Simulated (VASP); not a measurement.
# LuAgO2 (R-3m) in VASP: further runs, part 3 of 3

VASP 6.6.1.

### 6 Single point, PBEsol

This run uses another cell than the first one, of 14.27 Å³/atom.

The input, INCAR:

```
SYSTEM = LuAgO2
ALGO     = Normal         ! electronic algorithm
EDIFF    = 1E-6           ! SCF threshold, eV
ENCUT    = 700            ! plane-wave cutoff, eV
GGA      = PS             ! functional
GGA_COMPAT= .FALSE.      
ISIF     = 2              ! what is computed and relaxed
ISMEAR   = 0              ! smearing method
LASPH    = .TRUE.         ! aspherical terms in the spheres
LCHARG   = .TRUE.         ! write CHGCAR
LELF     = .TRUE.         ! ELF
LREAL    = .FALSE.        ! projectors in reciprocal space
LVHAR    = .TRUE.       
LWAVE    = .FALSE.        ! write WAVECAR
NBANDS   = 36             ! bands
NELM     = 120            ! most SCF steps
PREC     = Accurate       ! precision mode
SIGMA    = 0.01           ! smearing width, eV
```

The input, KPOINTS:

```
k-points
0
G
  8 8 8
  0 0 0
```

The input, POSCAR:

```
LuAgO2
1.0
    1.6427992351      0.9484705806      6.1060759462
   -1.6427992351      0.9484705806      6.1060759462
    0.0000000000     -1.8969411612      6.1060759462
Lu Ag O
1 1 2
Direct
    0.5000000000      0.5000000000      0.5000000000
    0.0000000000      0.0000000000      0.0000000000
    0.8906250557      0.8906250557      0.8906250557
    0.1093749443      0.1093749443      0.1093749443
```

Potentials or basis: VASP PAW PBE potentials, release 64 (Lu, Ag_sv_GW, O).

On the command line:

```console
$ cat potpaw_PBE.64/Lu/POTCAR potpaw_PBE.64/Ag_sv_GW/POTCAR potpaw_PBE.64/O/POTCAR > POTCAR
$ mpirun -np 1 vasp_std > vasp.out
```

OUTCAR:

```text
SYSTEM = LuAgO2
   EDIFF = 1E-6
   ENCUT = 700
   GGA = PS
   ISIF = 2
   ISMEAR = 0
   LASPH = .TRUE.
   LREAL = .FALSE.
   NELM = 120
   PREC = Accurate

 ion  position               nearest neighbor table
   1  0.500  0.500  0.500-   4 2.17   3 2.17   4 2.17   4 2.17   3 2.17   3 2.17
   2  0.000  0.000  0.000-   3 2.00   4 2.00
   3  0.891  0.891  0.891-   2 2.00   1 2.17   1 2.17   1 2.17
   4  0.109  0.109  0.109-   2 2.00   1 2.17   1 2.17   1 2.17

  LATTYP: Found a trigonal (rhomboedric) cell.
 ALAT       =     6.3939462955
 COS(alpha) =     0.8679735301

  Lattice vectors:

 A1 = (   1.6427992351,   0.9484705806,   6.1060759462)
 A2 = (  -1.6427992351,   0.9484705806,   6.1060759462)
 A3 = (   0.0000000000,  -1.8969411612,   6.1060759462)

Analysis of symmetry for initial positions (statically):
=====================================================================
 Subroutine PRICEL returns:
 Original cell was already a primitive cell.

 Routine SETGRP: Setting up the symmetry group for a
 trigonal (rhombohedral) supercell.

 Subroutine GETGRP returns: Found 12 space group operations
 (whereof 12 operations were pure point group operations)
 out of a pool of 12 trial point group operations.

The static configuration has the point symmetry D_3d.

Analysis of symmetry for dynamics (positions and initial velocities):
=====================================================================
 Subroutine PRICEL returns:
 Original cell was already a primitive cell.

 Routine SETGRP: Setting up the symmetry group for a
 trigonal (rhombohedral) supercell.

 Subroutine GETGRP returns: Found 12 space group operations
 (whereof 12 operations were pure point group operations)
 out of a pool of 12 trial point group operations.

The dynamic configuration has the point symmetry D_3d.

 Subroutine INISYM returns: Found 12 space group operations
[... 118 lines left out ...]
   IALGO  =     38    algorithm
   IMIX   =      4    mixing-type and parameters
     AMIX     =   0.40;   BMIX     =  1.00
     AMIX_MAG =   1.60;   BMIX_MAG =  1.00
  volume/ion in A,a.u.               =      14.27        96.31
  Fermi-wavevector in a.u.,A,eV,Ry     =   1.626660  3.073943 36.001344  2.646024
  Thomas-Fermi vector in A             =   2.719583
   LORBIT       =      0    0 simple, 1 ext, 2 COOP (PROOUT), +10 PAW based schemes
   GGA     = PS    functional components
   LHFCALC =     F    Hartree Fock is set to
   AEXX    =    0.0000 exact exchange contribution
   IVDW    =     0    specifies the selected vdW correction
   LEPSILON=     F    determine dielectric tensor
   LRPA    =     F    only Hartree local field effects (RPA)
 non-spin polarized calculation
 Gauss-broadening in eV      SIGMA  =   0.01
  energy-cutoff  :      700.00
  volume of cell :       57.08
 maximum number of plane-waves:      2421
   NGX = 27   NGY = 27   NGZ = 27

 number of electron      56.0000005 magnetization

 Free energy of the ion-electron system (eV)
  ---------------------------------------------------
  ext. energy  EPLUGINS =         0.00000000
  ---------------------------------------------------
  free energy    TOTEN  =       -25.54632696 eV

  energy without entropy =      -25.54632696  energy(sigma->0) =      -25.54632696

 E-fermi :   3.0052     XC(G=0): -11.6722

 val. band max:        2.8386741381   @ k =   0.5000   0.0000   0.0000
 cond. band min:       5.0745757406   @ k =   0.0000   0.0000   0.0000
 fundamental gap:      2.2359016025
 Fermi energy:         3.0052026495

 k-point     1 :       0.0000    0.0000    0.0000
  band No.  band energies     occupation
      1     -87.6721      2.00000
      2     -51.2895      2.00000
      3     -51.1173      2.00000
      4     -51.1173      2.00000
      5     -50.8647      2.00000
      6     -22.1073      2.00000
[... 925 lines left out ...]
     35      13.7385      0.00000
     36      13.9088      0.00000

 [... further k-points ...]

------------------------ aborting loop because EDIFF is reached ----------------------------------------

  FORCE on cell =-STRESS in cart. coord.  units (eV):
  Direction    XX          YY          ZZ          XY          YZ          ZX
  --------------------------------------------------------------------------------------
  -------------------------------------------------------------------------------------
  Total        3.8196195      3.8196195      3.7203076      0.0000000     -0.0000000      0.0000000
  in kB      107.2034781    107.2034781    104.4161385      0.0000000     -0.0000000      0.0000000
  external PRESSURE =     106.2743649 kB  Pullay stress =       0.0000000 kB

 VOLUME and BASIS-vectors are now :
 -----------------------------------------------------------------------------
  energy-cutoff  :      700.00
  volume of cell :       57.08
      direct lattice vectors                 reciprocal lattice vectors
     1.642799235  0.948470581  6.106075946     0.304358554  0.175721493  0.054590434
    -1.642799235  0.948470581  6.106075946    -0.304358554  0.175721493  0.054590434
     0.000000000 -1.896941161  6.106075946     0.000000000 -0.351442986  0.054590434

 POSITION                                       TOTAL-FORCE (eV/Angst)
 -----------------------------------------------------------------------------------
      0.00000      0.00000      9.15911         0.000000      0.000000     -0.000000
      0.00000      0.00000      0.00000         0.000000      0.000000     -0.000000
      0.00000      0.00000     16.31467         0.000000     -0.000000      0.087308
      0.00000      0.00000      2.00356         0.000000      0.000000     -0.087308
 -----------------------------------------------------------------------------------
    total drift:                               -0.000000     -0.000000      0.000000

  FREE ENERGIE OF THE ION-ELECTRON SYSTEM (eV)
  ---------------------------------------------------
  free  energy   TOTEN  =       -25.5463269617 eV

  energy  without entropy=      -25.5463269617  energy(sigma->0) =      -25.54632696
```

OSZICAR:

```text
N       E                     dE             d eps       ncg     rms          rms(c)
DAV:   1     0.756126316111E+03    0.75613E+03   -0.31372E+04  7260   0.581E+03
DAV:   2     0.844729180128E+02   -0.67165E+03   -0.64116E+03  5464   0.112E+03
DAV:   3    -0.234501449510E+02   -0.10792E+03   -0.10280E+03  6460   0.286E+02
DAV:   4    -0.337469373398E+02   -0.10297E+02   -0.10095E+02  7360   0.762E+01
DAV:   5    -0.344028332166E+02   -0.65590E+00   -0.64950E+00  7456   0.157E+01    0.222E+01
DAV:   6    -0.277422399292E+02    0.66606E+01   -0.12705E+02  7368   0.988E+01    0.132E+01
DAV:   7    -0.257028175752E+02    0.20394E+01   -0.94649E+00  7316   0.514E+01    0.659E+00
DAV:   8    -0.255683701902E+02    0.13445E+00   -0.22005E+00  8120   0.293E+01    0.226E+00
DAV:   9    -0.255470130923E+02    0.21357E-01   -0.25357E-01  8856   0.894E+00    0.858E-01
DAV:  10    -0.255468099239E+02    0.20317E-03   -0.76157E-02  8224   0.742E+00    0.441E-01
DAV:  11    -0.255462751068E+02    0.53482E-03   -0.14245E-02  8144   0.226E+00    0.880E-02
DAV:  12    -0.255462941489E+02   -0.19042E-04   -0.19520E-03  7224   0.708E-01    0.356E-02
DAV:  13    -0.255463256331E+02   -0.31484E-04   -0.30995E-04  7416   0.141E-01    0.141E-02
DAV:  14    -0.255463259285E+02   -0.29545E-06   -0.19809E-05  6396   0.558E-02    0.383E-03
DAV:  15    -0.255463270641E+02   -0.11356E-05   -0.29387E-06  4756   0.254E-02    0.294E-03
DAV:  16    -0.255463269617E+02    0.10242E-06   -0.63266E-07  3056   0.232E-02
   1 F= -.25546327E+02 E0= -.25546327E+02  d E =-.120736-124
```

stdout:

```text
POSCAR found type information on POSCAR LuAgO
 POSCAR found :  3 types and       4 ions
 scaLAPACK will be used
 -----------------------------------------------------------------------------
|                                                                             |
|                                                                             |
|     You enforced a specific xc type in the INCAR file but a different       |
|     I HOPE YOU KNOW WHAT YOU ARE DOING!                                     |
|                                                                             |
 -----------------------------------------------------------------------------

 LDA part: xc-table for (Slater+PW92), standard interpolation
 POSCAR, INCAR and KPOINTS ok, starting setup
 FFT: planning ... GRIDC
 FFT: planning ... GRID_SOFT
 FFT: planning ... GRID
 WAVECAR not read
 entering main loop
```

Wall time 9.1 min (1 thread of Intel Xeon Platinum 8488C (Sapphire Rapids), shared host); peak memory 0.63 GiB.

What came out:

| Property | Result |
| --- | --- |
| Free energy | -25.5463 eV |
| Pressure | 10.6 GPa |
| Largest force | 0.087 eV/Å |
| Band gap on the k mesh | 2.24 eV (least direct gap 2.79 eV) |

Forces on the atoms (eV/Å):
```
Lu   0.000  0.000  0.000
Ag   0.000  0.000  0.000
O    0.000  0.000  0.087
O    0.000  0.000 -0.087
```

Stress tensor (GPa, compression positive):
```
10.72  0.00  0.00
 0.00 10.72  0.00
 0.00  0.00 10.44
```

Levels at points of the mesh, in eV from the valence-band top:
```tsv
k point	band 26	band 27	band 28	band 29	band 30	band 31
(0.00, 0.00, 0.00)	-1.35	-0.85	-0.85	2.24	6.04	6.04
(0.50, 0.00, 0.00)	-0.95	-0.66	0.00	2.79	4.76	6.26
(0.50, 0.50, 0.00)	-1.50	-1.34	-0.39	3.38	4.71	6.17
(0.50, 0.50, 0.50)	-1.81	-0.25	-0.25	3.93	4.03	5.97
```

Caveat: the cell stands under pressure; the PAW data sets were made with another functional, which shifts forces and pressure a little; spin-orbit coupling is left out, which moves the levels of the heavy elements. A k mesh can miss the band edges.

### 7 Single point, PBEsol

This run uses another cell than the first one, of 13.85 Å³/atom.

The input, INCAR:

```
PREC = Accurate ; ENCUT = 700
EDIFF = 1E-6 ; ISMEAR = 0
SIGMA = 0.01 ; LREAL = F
LASPH = T ; NELM = 120
ALGO = Normal ; ISIF = 2
LWAVE = F ; LCHARG = T
GGA = PS ; LELF = T
LVHAR = T ; NBANDS = 36
GGA_COMPAT = F
```

The input, KPOINTS:

```
regular mesh
0
Gamma
  8 8 8
```

The input, POSCAR:

```
LuAgO2
1.0
    1.6205636588      0.9356328646      6.0880146243
   -1.6205636588      0.9356328646      6.0880146243
    0.0000000000     -1.8712657292      6.0880146243
Lu Ag O
1 1 2
Direct
    0.5000000000      0.5000000000      0.5000000000
    0.0000000000      0.0000000000      0.0000000000
    0.8911575629      0.8911575629      0.8911575629
    0.1088424371      0.1088424371      0.1088424371
```

On the command line:

```console
$ cat potpaw_PBE.64/Lu/POTCAR potpaw_PBE.64/Ag_sv_GW/POTCAR potpaw_PBE.64/O/POTCAR > POTCAR
$ mpirun -np 1 vasp_std > vasp.out
```

Run time: 6.9 min. Hardware: 1 thread of Intel Xeon 6975P-C (Granite Rapids), shared host; peak memory 0.62 GiB.

Results (log left out):

- Free energy: -25.4052 eV
- Pressure: 15.8 GPa
- Largest force: 0.095 eV/Å
- Band gap on the k mesh: 2.26 eV (least direct gap 2.70 eV)

Forces in eV/Å, atoms in the order of the input:
```
Lu   0.000  0.000  0.000
Ag   0.000  0.000  0.000
O    0.000  0.000  0.095
O    0.000  0.000 -0.095
```

Stress tensor (GPa, compression positive):
```
15.95  0.00  0.00
 0.00 15.95  0.00
 0.00  0.00 15.64
```

Levels at points of the mesh, in eV from the valence-band top:
```
           k point  band 24  band 25  band 26  band 27  band 28  band 29  band 30  band 31  band 32  band 33
(0.00, 0.00, 0.00)    -2.07    -2.07    -1.35    -0.87    -0.87     2.26     6.04     6.04     6.38     6.39
(0.50, 0.00, 0.00)    -2.16    -2.13    -1.00    -0.67     0.00     2.70     4.68     6.41     7.84     8.71
(0.50, 0.50, 0.00)    -2.14    -1.77    -1.52    -1.34    -0.42     3.33     4.59     6.31     7.12     8.77
(0.50, 0.50, 0.50)    -2.17    -2.10    -1.79    -0.27    -0.27     3.99     4.10     5.96     5.96     7.31
```

Caveat: the cell stands under pressure; the PAW data sets were made with another functional, which shifts forces and pressure a little; spin-orbit coupling is left out, which moves the levels of the heavy elements.

### 8 Summary

```tsv
task	potentials or basis	cell	cutoff (eV)	gap on the mesh (eV)	pressure (GPa)	largest force (eV/Å)
single point	VASP PAW PBE potentials, release 64 (Lu, Ag, O)	a = 6.467 Å, angles 30.4°, 4 atoms, atomic positions A	520	2.15	0.5	0.09
single point	VASP PAW PBE potentials, release 64 (Lu, Ag, O)	a = 6.486 Å, angles 30.5°, 4 atoms, atomic positions B	520	2.13	-1.5	0.08
relaxation of cell and atoms	VASP PAW PBE potentials, release 64 (Lu, Ag, O)	relaxed to 2 GPa from a = 6.467 Å, angles 30.4°, 4 atoms, atomic positions A	600	2.19	2.0	-
single point	VASP PAW PBE potentials, release 64 (Lu, Ag_sv_GW, O)	a = 6.394 Å, angles 29.8°, 4 atoms, atomic positions C	700	2.24	10.6	0.09
single point	VASP PAW PBE potentials, release 64 (Lu, Ag_sv_GW, O)	a = 6.369 Å, angles 29.5°, 4 atoms, atomic positions D	700	2.26	15.8	0.10
```

Alike in all rows: level PBEsol; no spin polarisation; k mesh 8 × 8 × 8; smearing gaussian 0.01 eV.

Caveats: the PAW data sets were made with another functional, which shifts forces and pressure a little; spin-orbit coupling is left out, which moves the levels of the heavy elements; the cell stands under pressure (at least some runs); the cell is relaxed towards a set pressure, so the run minimises the enthalpy, not the energy (at least some runs).

Total energies depend on the potentials used, so only differences within one code and one set of settings carry meaning.
